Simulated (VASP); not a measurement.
## Si: atomic charges with PBEsol

The system is Si.

```
Si
1.0
     2.62054    0.00000    0.00000
    -1.31027    2.26946    0.00000
     0.00000    0.00000    2.46635
Si
1
Direct
  0.00000 0.00000 0.00000
```

This isn't the form of Si at room conditions, which is diamond.

```json
{"Program": "VASP 6.6.1", "Task": "atomic charges", "Functional": "PBEsol", "Potentials or basis": "VASP PAW PBE potentials, release 64 (Si)", "Cutoff": "520 eV", "k mesh": "12 × 12 × 11", "Occupations": "gaussian, width 0.02 eV", "Spin": "no spin polarisation", "Further INCAR settings": "ALGO = Normal; EDIFF = 1e-06"}
```

The pressure is 0.7 GPa, the band gap on the k mesh is none (metal or under the smearing width) and the valence electrons inside the program's atomic spheres are Si 1.61.

Stress tensor (GPa, compression positive):
```
-1.14  0.00  0.00
 0.00 -1.14  0.00
 0.00  0.00  4.35
```

Levels at points of the mesh, in eV from the Fermi level:
```tsv
k point	band 1	band 2	band 3	band 4	band 5	band 6
(0.00, 0.00, 0.00)	-14.10	7.57	8.03	10.40	10.40	12.30
(0.50, 0.00, 0.00)	-7.58	-6.80	5.19	6.56	12.92	15.19
```

Run time: 7.1 s on 1 thread of Intel(R) Xeon(R) Platinum 8488C (Sapphire Rapids), with other jobs on the host, peak memory 0.11 GiB.

Caveat: the PAW data sets were made with another functional, which shifts forces and pressure a little.
